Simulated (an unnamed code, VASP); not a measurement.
## Si11C205 (amorphous film on crystalline C with 5 % Si on C sites, (100)): VASP beside the unnamed code

One calculation is typed for both programs; each brings its own data sets. How far apart do they land? The cell is taken from a series of runs on this material, whose earlier steps may have relaxed, scaled, displaced or heated it; both programs get it as it stands.

Main program and level: unnamed code; plane waves, with VASP 6.6.1 beside it; PBE.

**1. The starting structure**

The cell holds 216 atoms: 205 C and 11 Si. Cell: a = 10.698 Å, b = 10.698 Å, c = 22.983 Å, α = 90.0°, β = 90.0°, γ = 90.0°. It derives from C (diamond C). As first built, before any earlier steps moved the atoms or strained the cell (in the runner's words): A 3 x 3 x 3 block of diamond C (a = 3.566 A), 5 % of C replaced at random by Si with its (100) planes normal to z; the lower 33 % held fixed, the rest melted at 8000 K for 10 ps and cooled to 500 K at 100 K/ps with the Tersoff potential (Tersoff, Phys. Rev. B 39, 5566 (1989)); then all atoms free for 10 ps at 500 K, under. Minimised at fixed cell. . Vacuum lies along c.

**2. The unnamed code: single point, PBE**

The unnamed code runs on its default PAW (the set named soft_2) files.

A single point takes one fixed geometry, so differences don't come from the geometry; what else differs is listed under the comparison.

The input, input.yaml:

```yaml
crystal:
  lattice:
    - [10.698, 0.0, 0.0]
    - [0.0, 10.698, 0.0]
    - [0.0, 0.0, 22.98329]
  atoms:
    - { symbol: C, position: [0.01475, 0.14431, 0.94453] }
    - { symbol: C, position: [0.07767, 0.26895, 0.96724] }
    - { symbol: C, position: [0.99068, 0.36143, 0.00221] }
    - { symbol: C, position: [0.07367, 0.44004, 0.04466] }
    - { symbol: C, position: [0.17348, 0.19142, 0.00652] }
    - { symbol: C, position: [0.24588, 0.27144, 0.04699] }
    - { symbol: C, position: [0.16865, 0.33338, 0.93158] }
    - { symbol: C, position: [0.23691, 0.43724, 0.96285] }
    - { symbol: C, position: [0.95766, 0.56333, 0.9355] }
    - { symbol: C, position: [0.07158, 0.61105, 0.96681] }
    - { symbol: C, position: [0.99705, 0.69095, 0.01118] }
    - { symbol: C, position: [0.081, 0.77739, 0.04408] }
    - { symbol: C, position: [0.15439, 0.52277, 0.00401] }
    - { symbol: C, position: [0.23835, 0.60291, 0.04409] }
    - { symbol: C, position: [0.13035, 0.71986, 0.9351] }
    - { symbol: C, position: [0.24525, 0.76997, 0.9654] }
    - { symbol: C, position: [0.04, 0.81484, 0.93596] }
    - { symbol: C, position: [0.09352, 0.92824, 0.96122] }
    - { symbol: C, position: [0.02108, 0.02646, 0.9942] }
    - { symbol: C, position: [0.0871, 0.10669, 0.04014] }
    - { symbol: C, position: [0.17338, 0.85869, 0.00502] }
    - { symbol: C, position: [0.2501, 0.93853, 0.04438] }
    - { symbol: Si, position: [0.14682, 0.05365, 0.90182] }
    - { symbol: C, position: [0.25291, 0.10802, 0.96741] }
    - { symbol: C, position: [0.36218, 0.15647, 0.93736] }
    - { symbol: C, position: [0.41049, 0.27211, 0.96601] }
    - { symbol: C, position: [0.32751, 0.3548, 0.00523] }
    - { symbol: C, position: [0.41077, 0.44218, 0.04336] }
    - { symbol: C, position: [0.49038, 0.19544, 0.00883] }
    - { symbol: C, position: [0.57307, 0.27965, 0.04319] }
[... 180 atom lines left out ...]
    - { symbol: C, position: [0.43881, 0.92765, 0.15068] }
    - { symbol: C, position: [0.74486, 0.28825, 0.21234] }
    - { symbol: C, position: [0.22024, 0.37236, 0.44096] }
    - { symbol: C, position: [0.3065, 0.89635, 0.23092] }
    - { symbol: C, position: [0.20383, 0.47007, 0.33552] }
    - { symbol: C, position: [0.99606, 0.92043, 0.46478] }
kpoints:
  mp_grid: { grid: [1, 1, 1] }
hamiltonian:
  xc: pbe
scf:
  occupations: { method: fermi_dirac, width: 0.05 }
output:
  forces: true
  eigenvalues: true
```

Started as:

```console
> dft run input.yaml --threads 4 --pin off --max-ram 8192MiB --backend cpu --events-out ev --progress --plain --runs-dir out
```

Numbers of over 12 decimals in the logs are rounded to 6 here.

What it wrote:

```text
Engine: dft, x86_64-unknown-linux-gnu
Pseudopotentials: kind: paw
Pseudopotential: C, paw, valence charge 4, recommended cutoff 420 eV (normal), C.paw
Pseudopotential: Si, paw, valence charge 4, recommended cutoff 420 eV (normal), Si.paw
Functional definition: PBE
  parameter kappa = 0.804
  parameter beta = 0.066725
  exchange = pbe_x(kappa = kappa, mu = beta*pi^2/3)
  correlation = pbe_c(beta = beta)
Crystal: 216 atoms, lattice volume = 2630.373 Å³
Basis set: ecut = 420 eV, 51353 PW (Γ), exchange–correlation on 144×144×320 points (8 copies of the dense FFT grid, shifted against one another)
Bands: 648, of which v1, the nominal top of the filled ones, is band 432 counted from 1 (431 counted from 0)
Symmetry: 1 space group operations
Space group: P1 (ITA 1), of the structure as read, at distance tolerance 1.4e-4 Å
k-points: 1
Non-local potential: C, projectors of the file, l = 0: 2, l = 1: 2, l = 2: 1
Non-local potential: Si, projectors of the file, l = 0: 2, l = 1: 2, l = 2: 2
PAW form: soft (Blöchl's): semilocal exchange-correlation on the pseudo side does not see the compensation charge
PAW one-centre angular grid: C, 110 points (default); XC on 64 Gauss nodes
PAW one-centre angular grid: Si, 110 points (default); XC on 64 Gauss nodes
Initial density: superposition of atomic densities (neutral atoms: chi_scale 0, normalization atom), corrected by the library's trained network
Initial wavefunctions: pseudopotential atomic-orbital guess
Functional: x = pbe(κ = 0.804, μ = 0.219515), c = pbe(β = 0.066725)
SCF iter   1: F=—  HF=-58215.579318 eV  |F-HF|=—  |Δ(HF+E_count)|=         —  Δρ=1.57e-2  dr2=5.20e1  ethr=1.77e-3  ⟨swp⟩=7.0  Hψ=3258  notcnv=0  defer=173
preconditioner: auto → LDOS  [metal: Δε(μ)=0.025 eV  Ē_g=13.430 eV  σ=0.050 eV  W_gap=0.12  n_scr=508 (ndim 8)  ℏωp=21.3 eV  f_vac=0.331  D(μ)=45.80/eV (n_scr^D=240)  β→1.0]
SCF iter   2: F=—  HF=-58213.638312 eV  |F-HF|=—  |Δ(HF+E_count)|=    1.94e0  Δρ=1.04e-2  dr2=6.93e0  ethr=1.77e-3  ⟨swp⟩=3.0  Hψ=1090  notcnv=0  defer=178
SCF iter   3: F=—  HF=-58212.964530 eV  |F-HF|=—  |Δ(HF+E_count)|=   6.74e-1  Δρ=4.00e-3  dr2=1.20e0  ethr=8.03e-4  ⟨swp⟩=5.0  Hψ=766  notcnv=0  defer=178
SCF iter   4: F=—  HF=-58212.871016 eV  |F-HF|=—  |Δ(HF+E_count)|=   9.35e-2  Δρ=1.77e-3  dr2=1.79e-1  ethr=1.39e-4  ⟨swp⟩=2.0  Hψ=820  notcnv=0  defer=178
SCF iter   5: F=—  HF=-58212.860217 eV  |F-HF|=—  |Δ(HF+E_count)|=   1.08e-2  Δρ=1.13e-3  dr2=5.66e-2  ethr=2.07e-5  ⟨swp⟩=3.0  Hψ=880  notcnv=0  defer=178
SCF iter   6: F=—  HF=-58212.855579 eV  |F-HF|=—  |Δ(HF+E_count)|=   4.64e-3  Δρ=5.82e-4  dr2=1.66e-2  ethr=6.56e-6  ⟨swp⟩=3.0  Hψ=841  notcnv=0  defer=178
SCF iter   7: F=—  HF=-58212.854909 eV  |F-HF|=—  |Δ(HF+E_count)|=   6.70e-4  Δρ=2.63e-4  dr2=2.77e-3  ethr=1.92e-6  ⟨swp⟩=2.0  Hψ=808  notcnv=0  defer=178
SCF iter   8: F=—  HF=-58212.854936 eV  |F-HF|=—  |Δ(HF+E_count)|=   2.70e-5  Δρ=1.37e-4  dr2=8.05e-4  ethr=3.21e-7  ⟨swp⟩=3.0  Hψ=906  notcnv=0  defer=178
SCF iter   9: F=—  HF=-58212.854966 eV  |F-HF|=—  |Δ(HF+E_count)|=   3.00e-5  Δρ=7.17e-5  dr2=2.31e-4  ethr=9.31e-8  ⟨swp⟩=2.0  Hψ=515  notcnv=0  defer=178
SCF iter  10: F=—  HF=-58212.854990 eV  |F-HF|=—  |Δ(HF+E_count)|=   2.43e-5  Δρ=3.54e-5  dr2=5.65e-5  ethr=2.67e-8  ⟨swp⟩=2.0  Hψ=631  notcnv=0  defer=178
SCF iter  11: F=—  HF=-58212.856748 eV  |F-HF|=—  |Δ(HF+E_count)|=   1.76e-3  Δρ=1.98e-5  dr2=1.77e-5  ethr=6.54e-9  ⟨swp⟩=2.0  Hψ=986  notcnv=0  defer=178
SCF iter  12: F=—  HF=-58212.856751 eV  |F-HF|=—  |Δ(HF+E_count)|=   2.63e-6  Δρ=9.39e-6  dr2=4.23e-6  ethr=2.05e-9  ⟨swp⟩=2.0  Hψ=819  notcnv=0  defer=178
SCF iter  13: F=—  HF=-58212.856751 eV  |F-HF|=—  |Δ(HF+E_count)|=   5.07e-7  Δρ=4.89e-6  dr2=1.22e-6  ethr=4.90e-10  ⟨swp⟩=2.0  Hψ=886  notcnv=0  defer=178
SCF iter  14: F=—  HF=-58212.856751 eV  |F-HF|=—  |Δ(HF+E_count)|=   3.98e-8  Δρ=2.63e-6  dr2=3.36e-7  ethr=1.42e-10  ⟨swp⟩=2.0  Hψ=888  notcnv=0  defer=178
SCF iter  15: F=—  HF=-58212.856751 eV  |F-HF|=—  |Δ(HF+E_count)|=   2.26e-8  Δρ=1.47e-6  dr2=1.00e-7  ethr=1.16e-11  ⟨swp⟩=30.0  Hψ=4952  notcnv=0
SCF iter  16: F=-58212.856751 eV  HF=-58212.856751 eV  |F-HF|=2.12e-8  |Δ(HF+E_count)|=   5.55e-9  Δρ=9.21e-7  dr2=3.78e-8  ethr=1.16e-11  ⟨swp⟩=6.0  Hψ=1916  notcnv=0
SCF 1 converged in 16 iterations: F = -58212.856751 eV  dr2 = 3.78e-8
  greatest PAW one-centre occupation: 0.698 electrons in one spin orbital (limit 2), on the Si atom at site 22 (counted from 0), in its partial waves of l = 0
SCF converged after 16 iterations
Free energy (F): -58212.856751 eV
Harris-Foulkes:  -58212.856751 eV  (|F-HF|=2.12e-8)
Internal energy: -58212.518744 eV  (E = F + TS)
E sigma→0 (E₀):  -58212.687748 eV
Entropy (-TS):   -0.338007 eV (-1.565 meV/atom)
Fermi energy:    4.310636 eV
--- Per-component energies (eV) ---
  E_band       = -3800.868613
  E_kinetic    = 18618.615648
[...]
atom 169  C     -1.06724398     0.91552242    -1.43326427
  atom 170  C     -0.90642612     0.76694001    -3.21973114
  atom 171  C     -0.02349862     0.03511688     0.00147858
  atom 172  C      0.22217838    -2.03508627    -0.81320348
  atom 173  C      0.01196870    -0.03745121    -0.05761042
  atom 174  C      0.03660090     0.27258550     0.56506094
  atom 175  C     -0.00053943     0.00505360     0.03549978
  atom 176  C      0.03451393    -0.06329882    -0.03685624
  atom 177  C      0.06448065    -0.08281948    -0.03991753
  atom 178  C      0.01818158    -0.04030689     0.11457223
  atom 179  C     -0.23753039     0.03712916     0.03652917
  atom 180  C      0.01348947    -0.05728745     0.00611690
  atom 181  C     -0.05735120    -0.05583435     0.04402182
  atom 182  C      0.10669243     0.08134741    -0.01768151
  atom 183  C     -0.06533107    -0.04127858    -0.03348239
  atom 184  C     -0.04899706    -0.64726791    -4.65538483
  atom 185  C     -0.04791178    -0.39549619    -1.00654087
  atom 186  C      1.09758809     0.59504150    -0.72444338
  atom 187  C      0.04268675     0.12706257     0.18695492
  atom 188  C     -0.06975276    -0.03465777    -0.01136205
  atom 189  Si     0.04152398     0.30735837     0.09039509
  atom 190  C     -0.06143023    -0.19717455     0.06216569
  atom 191  C     -0.04268758     0.04992595    -0.01032359
  atom 192  C     -0.00757050    -0.07800593     0.08188811
[...]
atom 209  C      0.01237465    -0.02531189    -0.01396752
  atom 210  C     -0.01681294    -0.08743901     0.47774984
  atom 211  C     -0.54991140     0.32161023    -3.10569077
  atom 212  C      0.09654538     0.29835023     0.05410205
  atom 213  C      0.01613465     0.01517142     0.00386719
  atom 214  C     -0.18178859    -0.03761703    -0.05699756
  atom 215  C      0.06459243     0.09542506    -0.05941044
  atom 216  C      0.04098503     0.05996626     0.00914955
  max |Σ_I F_I| component: 1.08e-4 eV/Å
--- Band table (eV) ---
  k-point 0: bands = [... 428 lower, 4.0883, 4.1494, 4.2584, 4.2963, 4.3354, 4.3930, 4.4057, 4.4417, ... 212 higher]
```

The job ended after 54 s (4 threads of Intel Xeon Platinum 8488C (Sapphire Rapids), shared host; peak memory 4.2 GiB).

**3. VASP: single point, PBE**

The same cell, functional, mesh and smearing now go to VASP, with its own data sets.

Lines of VASP's logs that name or quote its potential files are left out.

The input, INCAR:

```
SYSTEM = Si11C205
PREC = Accurate
ENCUT = 520
EDIFF = 1E-06
NELM = 120
ISMEAR = -1
SIGMA = 0.05
LREAL = Auto
ALGO = Normal
GGA = PE
NBANDS = 583
LORBIT = 11
LWAVE = .FALSE.
LCHARG = .FALSE.
ISIF = 2
LASPH = .TRUE.
GGA_COMPAT = .FALSE.
```

The input, POSCAR:

```
Si11C205
1.0
   10.6980000000      0.0000000000      0.0000000000
    0.0000000000     10.6980000000      0.0000000000
    0.0000000000      0.0000000000     22.9832900000
C Si
205 11
Direct
    0.0147500000      0.1443100000      0.9445300000
    0.0776700000      0.2689500000      0.9672400000
    0.9906800000      0.3614300000      0.0022100000
    0.0736700000      0.4400400000      0.0446600000
    0.1734800000      0.1914200000      0.0065200000
    0.2458800000      0.2714400000      0.0469900000
    0.1686500000      0.3333800000      0.9315800000
    0.2369100000      0.4372400000      0.9628500000
    0.9576600000      0.5633300000      0.9355000000
    0.0715800000      0.6110500000      0.9668100000
    0.9970500000      0.6909500000      0.0111800000
    0.0810000000      0.7773900000      0.0440800000
    0.1543900000      0.5227700000      0.0040100000
    0.2383500000      0.6029100000      0.0440900000
    0.1303500000      0.7198600000      0.9351000000
    0.2452500000      0.7699700000      0.9654000000
    0.0400000000      0.8148400000      0.9359600000
    0.0935200000      0.9282400000      0.9612200000
    0.0210800000      0.0264600000      0.9942000000
    0.0871000000      0.1066900000      0.0401400000
    0.1733800000      0.8586900000      0.0050200000
    0.2501000000      0.9385300000      0.0443800000
    0.2529100000      0.1080200000      0.9674100000
    0.3621800000      0.1564700000      0.9373600000
    0.4104900000      0.2721100000      0.9660100000
    0.3275100000      0.3548000000      0.0052300000
    0.4107700000      0.4421800000      0.0433600000
    0.4903800000      0.1954400000      0.0088300000
    0.5730700000      0.2796500000      0.0431900000
    0.5179600000      0.3323200000      0.9360400000
[... 180 atom lines left out ...]
    0.1245800000      0.1377200000      0.2086200000
    0.0619200000      0.5918100000      0.3501700000
    0.8371300000      0.1083700000      0.4549800000
    0.7492800000      0.9956500000      0.1606000000
    0.1985900000      0.5393600000      0.2110400000
    0.6422000000      0.7134500000      0.2105800000
```

The input, KPOINTS:

```
Automatic mesh
0
Gamma
1 1 1
0 0 0
```

The projector-augmented-wave data sets are C and Si (PBE family, release 64).

Started as:

```console
> export OMP_NUM_THREADS=3
> mpirun -np 1 vasp_gam
```

What it wrote:

```text
[banner, memory and clock lines left out]
running    1 mpi-ranks, on    1 nodes
[...]
Offloading initialized ...    1 GPUs detected
[...]
LDA part: xc-table for (Slater+PW92), standard interpolation
 POSCAR, INCAR and KPOINTS ok, starting setup
[...]
entering main loop
       N       E                     dE             d eps       ncg     rms          rms(c)
DAV:   1     0.627094940656E+04    0.62709E+04   -0.47918E+05  1166   0.142E+03
DAV:   2    -0.112741617452E+04   -0.73984E+04   -0.69781E+04  1421   0.330E+02
DAV:   3    -0.179230884558E+04   -0.66489E+03   -0.64261E+03  1460   0.942E+01
DAV:   4    -0.181917914167E+04   -0.26870E+02   -0.26524E+02  1460   0.202E+01
[...]
DAV:  33    -0.172734728616E+04   -0.26728E-05   -0.17329E-07   892   0.328E-04    0.253E-04
DAV:  34    -0.172734728770E+04   -0.15429E-05   -0.13733E-07   892   0.255E-04    0.145E-04
DAV:  35    -0.172734728825E+04   -0.55073E-06   -0.77515E-08   852   0.191E-04
   1 F= -.17273473E+04 E0= -.17271783E+04  d E =-.337974E+00
```

From OUTCAR (step 3):

```text
  FREE ENERGIE OF THE ION-ELECTRON SYSTEM (eV)
  ---------------------------------------------------
  free  energy   TOTEN  =     -1727.3472882499 eV

  energy  without entropy=    -1727.0093140116  energy(sigma->0) =    -1727.17830113
```

**4. Differences**

Known differences besides the potentials themselves: the cutoff is 420 eV in the unnamed code and 520 eV in VASP (PREC = Accurate, projectors in real space). Total energies have different zeros and are not compared.

Forces on 10 of the 216 atoms, those with the largest forces and the largest differences (eV/Å; atoms numbered as in POSCAR):

```csv
atom,"unnamed code x, y, z","VASP x, y, z"
C17,"-0.311, 0.231, -0.179","-0.333, 0.272, -0.220"
C29,"1.234, 0.672, 4.350","1.243, 0.688, 4.378"
C48,"0.212, -0.151, -0.223","0.254, -0.178, -0.262"
C68,"0.193, -0.272, 0.046","0.160, -0.316, 0.009"
C70,"-2.053, -0.528, -5.119","-2.050, -0.521, -5.123"
C86,"0.523, -0.298, -4.489","0.545, -0.291, -4.504"
C94,"0.839, -0.859, -5.432","0.862, -0.881, -5.442"
C135,"0.138, 0.038, -5.624","0.153, 0.031, -5.635"
C174,"-0.049, -0.647, -4.655","-0.057, -0.634, -4.646"
C196,"1.739, 2.902, -4.864","1.740, 2.896, -4.869"
```

The forces differ by 18 meV/Å r.m.s., which is 1.7 % of the r.m.s. force of 1.052 eV/Å (both taken over all components). Where the cell holds vacuum, a pressure given here is an average over it and none of the material.

**5. What came out**

| Quantity | Value |
| --- | --- |
| r.m.s. force difference (single point, PBE) | 1.7 % of the r.m.s. force |

**Reading.** The r.m.s. force difference is 1.7 % of the r.m.s. force (single point, PBE), within the 3 % picked in this series as the mark of a large difference. How closely two codes agree says nothing of how well the functional describes the real material.

[Lines on the potential files, build, host, timing and source positions are cut from VASP's logs without a mark.]

[Logs are printed without paths, hosts, clocks, repeated set-up lines and the standing remarks that a program may print on its own settings, such as how far it seeks lower states.]

[Hosts, paths, dates, database ids (printed as entryN), source tags and the programs' standing remarks are cut or masked in the printed files.]

[VASP runs that did not converge can be left out without a line of their own.]
